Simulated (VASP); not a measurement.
# Li3Bi (Fm-3m) in VASP: further runs, part 2 of 2

VASP 6.6.1.

## (3) Single point, PBEsol (cell and atoms relaxed tightly for response)

File INCAR:

```
PREC = Accurate
ENCUT = 520
EDIFF = 1E-7
ISMEAR = 0
SIGMA = 0.01
LREAL = False
LASPH = True
NELM = 100
ALGO = Normal
ISIF = 2
LWAVE = False
LCHARG = False
GGA = PS
NBANDS = 20
```

File KPOINTS:

```
Automatic mesh
0
Gamma
  10 10 10
```

File POSCAR:

```
Li3Bi
1.0
    0.0000000000      3.3263317251      3.3263317251
    3.3263317251      0.0000000000      3.3263317251
    3.3263317251      3.3263317251      0.0000000000
Li Bi
3 1
Direct
    0.7500000000      0.7500000000      0.7500000000
    0.5000000000      0.5000000000      0.5000000000
    0.2500000000      0.2500000000      0.2500000000
    0.0000000000      0.0000000000      0.0000000000
```

Potentials or basis: VASP PAW PBE potentials, release 64 (Li_sv, Bi_d).

The run is started by

```
> cat potpaw_PBE.64/Li_sv/POTCAR potpaw_PBE.64/Bi_d/POTCAR > POTCAR
> mpirun -np 1 vasp_std > vasp.out
```

OUTCAR:

```text
PREC = Accurate
   ENCUT = 520
   EDIFF = 1E-7
   ISMEAR = 0
   LREAL = False
   LASPH = True
   NELM = 100
   ISIF = 2
   GGA = PS

 ion  position               nearest neighbor table
   1  0.750  0.750  0.750-   4 2.88   4 2.88   4 2.88   4 2.88
   2  0.500  0.500  0.500-
   3  0.250  0.250  0.250-   4 2.88   4 2.88   4 2.88   4 2.88
   4  0.000  0.000  0.000-   1 2.88   3 2.88   1 2.88   1 2.88   3 2.88   1 2.88   3 2.88   3 2.88

  LATTYP: Found a face centered cubic cell.
 ALAT       =     6.6526634502

  Lattice vectors:

 A1 = (   0.0000000000,   3.3263317251,   3.3263317251)
 A2 = (   3.3263317251,   0.0000000000,   3.3263317251)
 A3 = (   3.3263317251,   3.3263317251,   0.0000000000)

Analysis of symmetry for initial positions (statically):
=====================================================================
 Subroutine PRICEL returns:
 Original cell was already a primitive cell.

 Routine SETGRP: Setting up the symmetry group for a
 face centered cubic supercell.

 Subroutine GETGRP returns: Found 48 space group operations
 (whereof 48 operations were pure point group operations)
 out of a pool of 48 trial point group operations.

The static configuration has the point symmetry O_h .

Analysis of symmetry for dynamics (positions and initial velocities):
=====================================================================
 Subroutine PRICEL returns:
 Original cell was already a primitive cell.

 Routine SETGRP: Setting up the symmetry group for a
 face centered cubic supercell.

 Subroutine GETGRP returns: Found 48 space group operations
 (whereof 48 operations were pure point group operations)
 out of a pool of 48 trial point group operations.

The dynamic configuration has the point symmetry O_h .

 Subroutine INISYM returns: Found 48 space group operations
 (whereof 48 operations are pure point group operations),
 and found     1 'primitive' translations

----------------------------------------------------------------------------------------

                                     Primitive cell

  volume of cell :      73.6083

  direct lattice vectors                    reciprocal lattice vectors
     0.000000000  3.326331725  3.326331725    -0.150315736  0.150315736  0.150315736
     3.326331725  0.000000000  3.326331725     0.150315736 -0.150315736  0.150315736
     3.326331725  3.326331725  0.000000000     0.150315736  0.150315736 -0.150315736

  length of vectors
     4.704143439  4.704143439  4.704143439     0.260354491  0.260354491  0.260354491

  position of ions in fractional coordinates (direct lattice)
     0.750000000  0.750000000  0.750000000
     0.500000000  0.500000000  0.500000000
     0.250000000  0.250000000  0.250000000
     0.000000000  0.000000000  0.000000000

  ion indices of the primitive-cell ions
   primitive index   ion index
                 1           1
                 2           2
                 3           3
                 4           4

----------------------------------------------------------------------------------------

 KPOINTS: Automatic mesh

Automatic generation of k-mesh.
 Grid dimensions read from file:
 generate k-points for:   10   10   10

 Generating k-lattice:

  Cartesian coordinates                     Fractional coordinates (reciprocal lattice)
    -0.015031574  0.015031574  0.015031574     0.100000000  0.000000000  0.000000000
     0.015031574 -0.015031574  0.015031574     0.000000000  0.100000000  0.000000000
     0.015031574  0.015031574 -0.015031574     0.000000000  0.000000000  0.100000000

  Length of vectors
     0.026035449  0.026035449  0.026035449

  Shift w.r.t. Gamma in fractional coordinates (k-lattice)
     0.000000000  0.000000000  0.000000000

 Subroutine IBZKPT returns following result:
 ===========================================

 Found     47 irreducible k-points:

 Following reciprocal coordinates:
            Coordinates               Weight
  0.000000  0.000000  0.000000      1.000000
  0.100000  0.000000  0.000000      8.000000
  0.200000  0.000000  0.000000      8.000000
  0.300000  0.000000  0.000000      8.000000
  0.400000  0.000000  0.000000      8.000000
  0.500000  0.000000  0.000000      4.000000
[... 16 lines left out ...]
  0.300000  0.300000  0.000000      6.000000
  0.400000  0.300000  0.000000     24.000000
 [... further k-points ...]
   k-points           NKPTS =     47   k-points in BZ     NKDIM =     47   number of bands    NBANDS=     20
   number of dos      NEDOS =    301   number of ions     NIONS =      4
   total plane-waves  NPLWV =  46656
   dimension x,y,z NGX =    36 NGY =   36 NGZ =   36
   dimension x,y,z NGXF=    72 NGYF=   72 NGZF=   72
   ions per type =               3   1
   NGX,Y,Z   is equivalent  to a cutoff of  12.72, 12.72, 12.72 a.u.
   NGXF,Y,Z  is equivalent  to a cutoff of  25.45, 25.45, 25.45 a.u.
 SYSTEM =  unknown system
   PREC   = accura    normal or accurate (medium, high low for compatibility)
   ISTART =      0    job   : 0-new  1-cont  2-samecut
   ICHARG =      2    charge: 1-file 2-atom 10-const
   ISPIN  =      1    spin polarized calculation?
   LNONCOLLINEAR =      F non collinear calculations
   LSORBIT =      F    spin-orbit coupling
   LASPH  =      T    aspherical Exc in radial PAW
   ENCUT  =  520.0 eV  38.22 Ry    6.18 a.u.   8.75  8.75  8.75*2*pi/ulx,y,z
   NELM   =    100;   NELMIN=  2; NELMDL= -5     # of ELM steps
   EDIFF  = 0.1E-06   stopping-criterion for ELM
   LREAL  =      F    real-space projection
   EDIFFG = 0.1E-05   stopping-criterion for IOM
   NSW    =      0    number of steps for IOM
   IBRION =     -1    ionic relax: 0-MD 1-quasi-New 2-CG
   NFREE  =      0    steps in history (QN), initial steepest desc. (CG)
   ISIF   =      2    stress and relaxation
   ISYM   =      2    0-nonsym 1-usesym 2-fastsym
   POTIM  = 0.5000    time-step for ionic-motion
   TEBEG  =    0.0;   TEEND  =   0.0 temperature during run
   PSTRESS=    0.0 pullay stress
   NELECT =      24.0000    total number of electrons
   NUPDOWN=      -1.0000    fix difference up-down
   EMIN   =  10.00;   EMAX   =-10.00  energy-range for DOS
   EFERMI =   0.00;   METHOD = LEGACY
   ISMEAR =     0;   SIGMA  =   0.01  broadening in eV -4-tet -1-fermi 0-gaus
   EFERMI_NEDOS =   21; number of points for ismear=-14 and -15
   IALGO  =     38    algorithm
   IMIX   =      4    mixing-type and parameters
     AMIX     =   0.40;   BMIX     =  1.00
     AMIX_MAG =   1.60;   BMIX_MAG =  1.00
  volume/ion in A,a.u.               =      18.40       124.18
  Fermi-wavevector in a.u.,A,eV,Ry     =   1.126773  2.129292 17.274187  1.269617
  Thomas-Fermi vector in A             =   2.263456
   LORBIT       =      0    0 simple, 1 ext, 2 COOP (PROOUT), +10 PAW based schemes
   GGA     = PS    functional components
   LHFCALC =     F    Hartree Fock is set to
   AEXX    =    0.0000 exact exchange contribution
   IVDW    =     0    specifies the selected vdW correction
   LEPSILON=     F    determine dielectric tensor
   LRPA    =     F    only Hartree local field effects (RPA)
 non-spin polarized calculation
 Gauss-broadening in eV      SIGMA  =   0.01
  energy-cutoff  :      520.00
  volume of cell :       73.61
 maximum number of plane-waves:      2012
   NGX = 17   NGY = 17   NGZ = 17

 number of electron      24.0000035 magnetization

 Free energy of the ion-electron system (eV)
  ---------------------------------------------------
  ext. energy  EPLUGINS =         0.00000000
  ---------------------------------------------------
  free energy    TOTEN  =       -12.47943573 eV

  energy without entropy =      -12.47943573  energy(sigma->0) =      -12.47943573

 E-fermi :   4.3048     XC(G=0):  -8.8999

 val. band max:        4.2320832856   @ k =  -0.1000   0.1000   0.0000
 cond. band min:       4.6442727976   @ k =   0.5000   0.5000   0.0000
 fundamental gap:      0.4121895120
 Fermi energy:         4.3048288006

 k-point     1 :       0.0000    0.0000    0.0000
  band No.  band energies     occupation
      1     -42.2045      2.00000
      2     -41.4461      2.00000
      3     -41.4382      2.00000
      4     -17.6091      2.00000
      5     -17.6091      2.00000
      6     -17.6091      2.00000
[... 541 lines left out ...]
     19      12.7401      0.00000
     20      13.5003      0.00000

 [... further k-points ...]

------------------------ aborting loop because EDIFF is reached ----------------------------------------

  FORCE on cell =-STRESS in cart. coord.  units (eV):
  Direction    XX          YY          ZZ          XY          YZ          ZX
  --------------------------------------------------------------------------------------
  -------------------------------------------------------------------------------------
  Total       -0.0447934     -0.0447934     -0.0447934     -0.0000000      0.0000000      0.0000000
  in kB       -0.9749844     -0.9749844     -0.9749844     -0.0000000      0.0000000      0.0000000
  external PRESSURE =      -0.9749844 kB  Pullay stress =       0.0000000 kB

 VOLUME and BASIS-vectors are now :
 -----------------------------------------------------------------------------
  energy-cutoff  :      520.00
  volume of cell :       73.61
      direct lattice vectors                 reciprocal lattice vectors
     0.000000000  3.326331725  3.326331725    -0.150315736  0.150315736  0.150315736
     3.326331725  0.000000000  3.326331725     0.150315736 -0.150315736  0.150315736
     3.326331725  3.326331725  0.000000000     0.150315736  0.150315736 -0.150315736

 POSITION                                       TOTAL-FORCE (eV/Angst)
 -----------------------------------------------------------------------------------
      4.98950      4.98950      4.98950         0.000000      0.000000     -0.000000
      3.32633      3.32633      3.32633         0.000000     -0.000000      0.000000
      1.66317      1.66317      1.66317        -0.000000      0.000000      0.000000
      0.00000      0.00000      0.00000         0.000000     -0.000000      0.000000
 -----------------------------------------------------------------------------------
    total drift:                               -0.000000      0.000000      0.000000

  FREE ENERGIE OF THE ION-ELECTRON SYSTEM (eV)
  ---------------------------------------------------
  free  energy   TOTEN  =       -12.4794357263 eV

  energy  without entropy=      -12.4794357263  energy(sigma->0) =      -12.47943573
```

OSZICAR:

```text
N       E                     dE             d eps       ncg     rms          rms(c)
DAV:   1     0.191511422011E+03    0.19151E+03   -0.11710E+04  1880   0.131E+03
DAV:   2     0.909525139888E+01   -0.18242E+03   -0.17808E+03  1924   0.357E+02
DAV:   3    -0.988528534118E+01   -0.18981E+02   -0.18826E+02  3144   0.971E+01
DAV:   4    -0.124796701620E+02   -0.25944E+01   -0.25737E+01  2964   0.274E+01
DAV:   5    -0.125918884847E+02   -0.11222E+00   -0.11220E+00  2752   0.576E+00    0.219E+00
DAV:   6    -0.125118751939E+02    0.80013E-01   -0.73056E-02  3200   0.310E+00    0.113E+00
DAV:   7    -0.124787920127E+02    0.33083E-01   -0.68153E-02  2700   0.242E+00    0.214E-01
DAV:   8    -0.124794170634E+02   -0.62505E-03   -0.10216E-02  2908   0.611E-01    0.715E-02
DAV:   9    -0.124794415746E+02   -0.24511E-04   -0.43357E-04  2660   0.108E-01    0.415E-02
DAV:  10    -0.124794372365E+02    0.43381E-05   -0.34094E-05  3036   0.524E-02    0.126E-02
DAV:  11    -0.124794360954E+02    0.11411E-05   -0.32872E-06  2884   0.122E-02    0.194E-03
DAV:  12    -0.124794356418E+02    0.45354E-06   -0.68519E-07  2964   0.459E-03    0.121E-03
DAV:  13    -0.124794357263E+02   -0.84473E-07   -0.15166E-08  1520   0.972E-04
   1 F= -.12479436E+02 E0= -.12479436E+02  d E =-.706032E-27
```

It took 47 s on 1 thread of AMD EPYC 9R45 (Zen 5), shared host; peak memory 0.21 GiB.

Results:

* Free energy: -12.4794 eV
* Band gap on the k mesh: 0.41 eV, indirect (least direct gap 1.10 eV)

Caveat: the cutoff is under 1.25 times the usual one of these potentials, so pressure, stress and relaxed cells hold a basis-set (Pulay) error; the PAW data sets were made with another functional, which shifts forces and pressure a little; spin-orbit coupling is left out, which as a rule narrows the gap of such compounds by several tenths of an eV. A k mesh can miss the band edges.

## (4) Single point, PBEsol (strained and moved within the space group)

File INCAR:

```
PREC = Accurate
ENCUT = 520
EDIFF = 1E-7
ISMEAR = 0
SIGMA = 0.05
LREAL = False
LASPH = True
NELM = 100
ALGO = Normal
ISIF = 2
LWAVE = False
LCHARG = True
GGA = PS
LELF = True
LVHAR = True
NBANDS = 20
```

File KPOINTS:

```
regular mesh
0
Gamma
  10 10 10
```

File POSCAR:

```
Li3Bi
1.0
    0.0000000000      3.4927314872      3.4927314872
    3.4927314872      0.0000000000      3.4927314872
    3.4927314872      3.4927314872      0.0000000000
Li Bi
3 1
Direct
    0.7500000000      0.7500000000      0.7500000000
    0.5000000000      0.5000000000      0.5000000000
    0.2500000000      0.2500000000      0.2500000000
    0.0000000000      0.0000000000      0.0000000000
```

The run is started by

```
> cat potpaw_PBE.64/Li_sv/POTCAR potpaw_PBE.64/Bi_d/POTCAR > POTCAR
> mpirun -np 1 vasp_std > vasp.out
```

Wall time 1.8 min (1 thread of Intel Xeon Platinum 8488C (Sapphire Rapids), shared host); peak memory 0.26 GiB.

Results (log left out):

| Quantity | Value |
| --- | --- |
| Free energy | -12.3481 eV |
| Band gap on the k mesh | 0.36 eV, indirect (least direct gap 0.46 eV) |

Levels at points of the mesh, in eV from the valence-band top:
```
           k point  band 8  band 9  band 10  band 11  band 12  band 13  band 14  band 15  band 16  band 17
(0.00, 0.00, 0.00)  -21.70  -10.37     0.00     0.00     0.00     0.46     2.91     2.91     2.91     4.39
(0.50, 0.00, 0.00)  -21.70  -10.01    -3.44    -0.56    -0.56     1.32     2.18     2.18     4.88     7.04
(0.50, 0.50, 0.00)  -21.69   -9.88    -3.02    -1.87    -1.87     0.36     2.71     6.11     6.11     7.63
```

Caveat: the cutoff is under 1.25 times the usual one of these potentials, so pressure, stress and relaxed cells hold a basis-set (Pulay) error; the PAW data sets were made with another functional, which shifts forces and pressure a little; spin-orbit coupling is left out, which as a rule narrows the gap of such compounds by several tenths of an eV.

## (5) Single point, PBEsol (strained and moved within a subgroup)

File INCAR:

```
SYSTEM = Li3Bi
PREC = Accurate
ENCUT = 520
EDIFF = 1E-6
ISMEAR = 0
SIGMA = 0.05
LREAL = .False.
LASPH = .True.
NELM = 100
ALGO = Fast
ISIF = 2
LWAVE = .False.
LCHARG = .True.
GGA = PS
LELF = .True.
LVHAR = .True.
NBANDS = 20
```

File KPOINTS:

```
regular mesh
0
Gamma
  10 10 10
  0 0 0
```

File POSCAR:

```
Li3Bi
1.0
   -0.0669099240      3.3871810821      3.3871810821
    3.3202711582      0.0000000000      3.3202711582
    3.3202711582      3.3202711582      0.0000000000
Li Bi
3 1
Direct
    0.7280347405      0.7573217532      0.7573217532
    0.5000000000      0.5000000000      0.5000000000
    0.2719652595      0.2426782468      0.2426782468
    0.0000000000      0.0000000000      0.0000000000
```

The run is started by

```
> cat potpaw_PBE.64/Li_sv/POTCAR potpaw_PBE.64/Bi_d/POTCAR > POTCAR
> mpirun -np 1 vasp_std > vasp.out
```

It took 6.6 min on 1 thread of Intel Xeon Platinum 8488C (Sapphire Rapids), shared host; peak memory 0.3 GiB.

It converged, with:

```
Free energy            : -12.4446 eV
Largest force          : 0.213 eV/Å
Band gap on the k mesh : 0.27 eV, indirect (least direct gap 0.84 eV)
```

Forces in eV/Å, atoms in the order of the input:
```
Li  -0.123  0.123  0.123
Li   0.000  0.000  0.000
Li   0.123 -0.123 -0.123
Bi   0.000  0.000  0.000
```

Levels at points of the mesh, in eV from the valence-band top:
| k point | band 10 | band 11 | band 12 | band 13 | band 14 | band 15 |
| --- | --- | --- | --- | --- | --- | --- |
| (0.00, 0.00, 0.00) | -0.37 | 0.00 | 0.00 | 0.84 | 2.67 | 2.90 |
| (0.50, 0.00, 0.00) | -4.02 | -0.66 | -0.66 | 1.64 | 2.19 | 2.19 |
| (0.00, 0.50, 0.00) | -3.94 | -0.95 | -0.67 | 1.41 | 1.86 | 2.11 |
| (0.50, 0.50, 0.00) | -3.49 | -2.39 | -2.18 | 0.27 | 2.79 | 6.43 |

Caveat: the cutoff is under 1.25 times the usual one of these potentials, so pressure, stress and relaxed cells hold a basis-set (Pulay) error; the PAW data sets were made with another functional, which shifts forces and pressure a little; spin-orbit coupling is left out, which as a rule narrows the gap of such compounds by several tenths of an eV. A k mesh can miss the band edges.

## (6) Single point, PBEsol (Li replaced by Rb, lengths x 1.311, strained and moved within the space group)

File INCAR:

```
ALGO = Fast ; EDIFF = 1E-6
ENCUT = 520 ; GGA = PS
ISIF = 2 ; ISMEAR = 0
LASPH = True ; LCHARG = True
LELF = True ; LREAL = False
LVHAR = True ; LWAVE = False
NBANDS = 29 ; NELM = 100
PREC = Accurate ; SIGMA = 0.1
```

File KPOINTS:

```
k-points
0
Gamma
  4 4 4
```

File POSCAR:

```
Rb3Bi
1.0
    0.0000000000      4.3779269920      4.3779269920
    4.3779269920      0.0000000000      4.3779269920
    4.3779269920      4.3779269920      0.0000000000
Rb Bi
3 1
Direct
    0.7500000000      0.7500000000      0.7500000000
    0.5000000000      0.5000000000      0.5000000000
    0.2500000000      0.2500000000      0.2500000000
    0.0000000000      0.0000000000      0.0000000000
```

Potentials or basis: VASP PAW PBE potentials, release 64 (Rb_sv, Bi_d).

The run is started by

```
> cat potpaw_PBE.64/Rb_sv/POTCAR potpaw_PBE.64/Bi_d/POTCAR > POTCAR
> mpirun -np 1 vasp_std > vasp.out
```

It took 86 s on 1 thread of Intel Xeon Platinum 8488C (Sapphire Rapids), shared host; peak memory 0.33 GiB.

The run converged. Its results:

| Item | Value |
| --- | --- |
| Free energy | -8.6625 eV |
| Pressure | 0.7 GPa |
| Band gap on the k mesh | 0.18 eV, indirect (least direct gap 0.39 eV) |

Levels at points of the mesh, in eV from the valence-band top:
| k point | band 18 | band 19 | band 20 | band 21 | band 22 | band 23 | band 24 | band 25 |
| --- | --- | --- | --- | --- | --- | --- | --- | --- |
| (0.00, 0.00, 0.00) | -8.95 | -0.21 | -0.21 | -0.21 | 0.18 | 2.12 | 2.12 | 3.62 |
| (0.50, 0.00, 0.00) | -8.77 | -1.19 | -0.28 | -0.28 | 2.34 | 3.00 | 3.40 | 3.40 |
| (0.50, 0.50, 0.00) | -8.75 | -1.10 | 0.00 | 0.00 | 1.45 | 1.63 | 3.53 | 3.64 |

Caveat: the PAW data sets were made with another functional, which shifts forces and pressure a little; spin-orbit coupling is left out, which as a rule narrows the gap of such compounds by several tenths of an eV. A k mesh can miss the band edges.

## (7) Overview

| potentials or basis | cell | k mesh | smearing | gap on the mesh (eV) |
| --- | --- | --- | --- | --- |
| VASP PAW PBE potentials, release 64 (Li_sv, Bi_d) | as given | 6 × 6 × 6 | gaussian 0.1 eV | 0.40 |
| VASP PAW PBE potentials, release 64 (Li_sv, Bi_d) | cell and atoms relaxed tightly for response | 10 × 10 × 10 | gaussian 0.01 eV | 0.41 |
| VASP PAW PBE potentials, release 64 (Li_sv, Bi_d) | strained and moved within the space group | 10 × 10 × 10 | gaussian 0.05 eV | 0.36 |
| VASP PAW PBE potentials, release 64 (Li_sv, Bi_d) | strained and moved within a subgroup | 10 × 10 × 10 | gaussian 0.05 eV | 0.27 |
| VASP PAW PBE potentials, release 64 (Rb_sv, Bi_d) | Li replaced by Rb, lengths x 1.311, strained and moved within the space group | 4 × 4 × 4 | gaussian 0.1 eV | 0.18 |

Alike in all rows: task single point; level PBEsol; no spin polarisation; cutoff (eV) 520.

Caveats: the PAW data sets were made with another functional, which shifts forces and pressure a little; spin-orbit coupling is left out, which as a rule narrows the gap of such compounds by several tenths of an eV; the cutoff is under 1.25 times the usual one of these potentials, so pressure, stress and relaxed cells hold a basis-set (Pulay) error (some runs).

Total energies depend on the potentials used, so only differences within one code and one set of settings carry meaning.
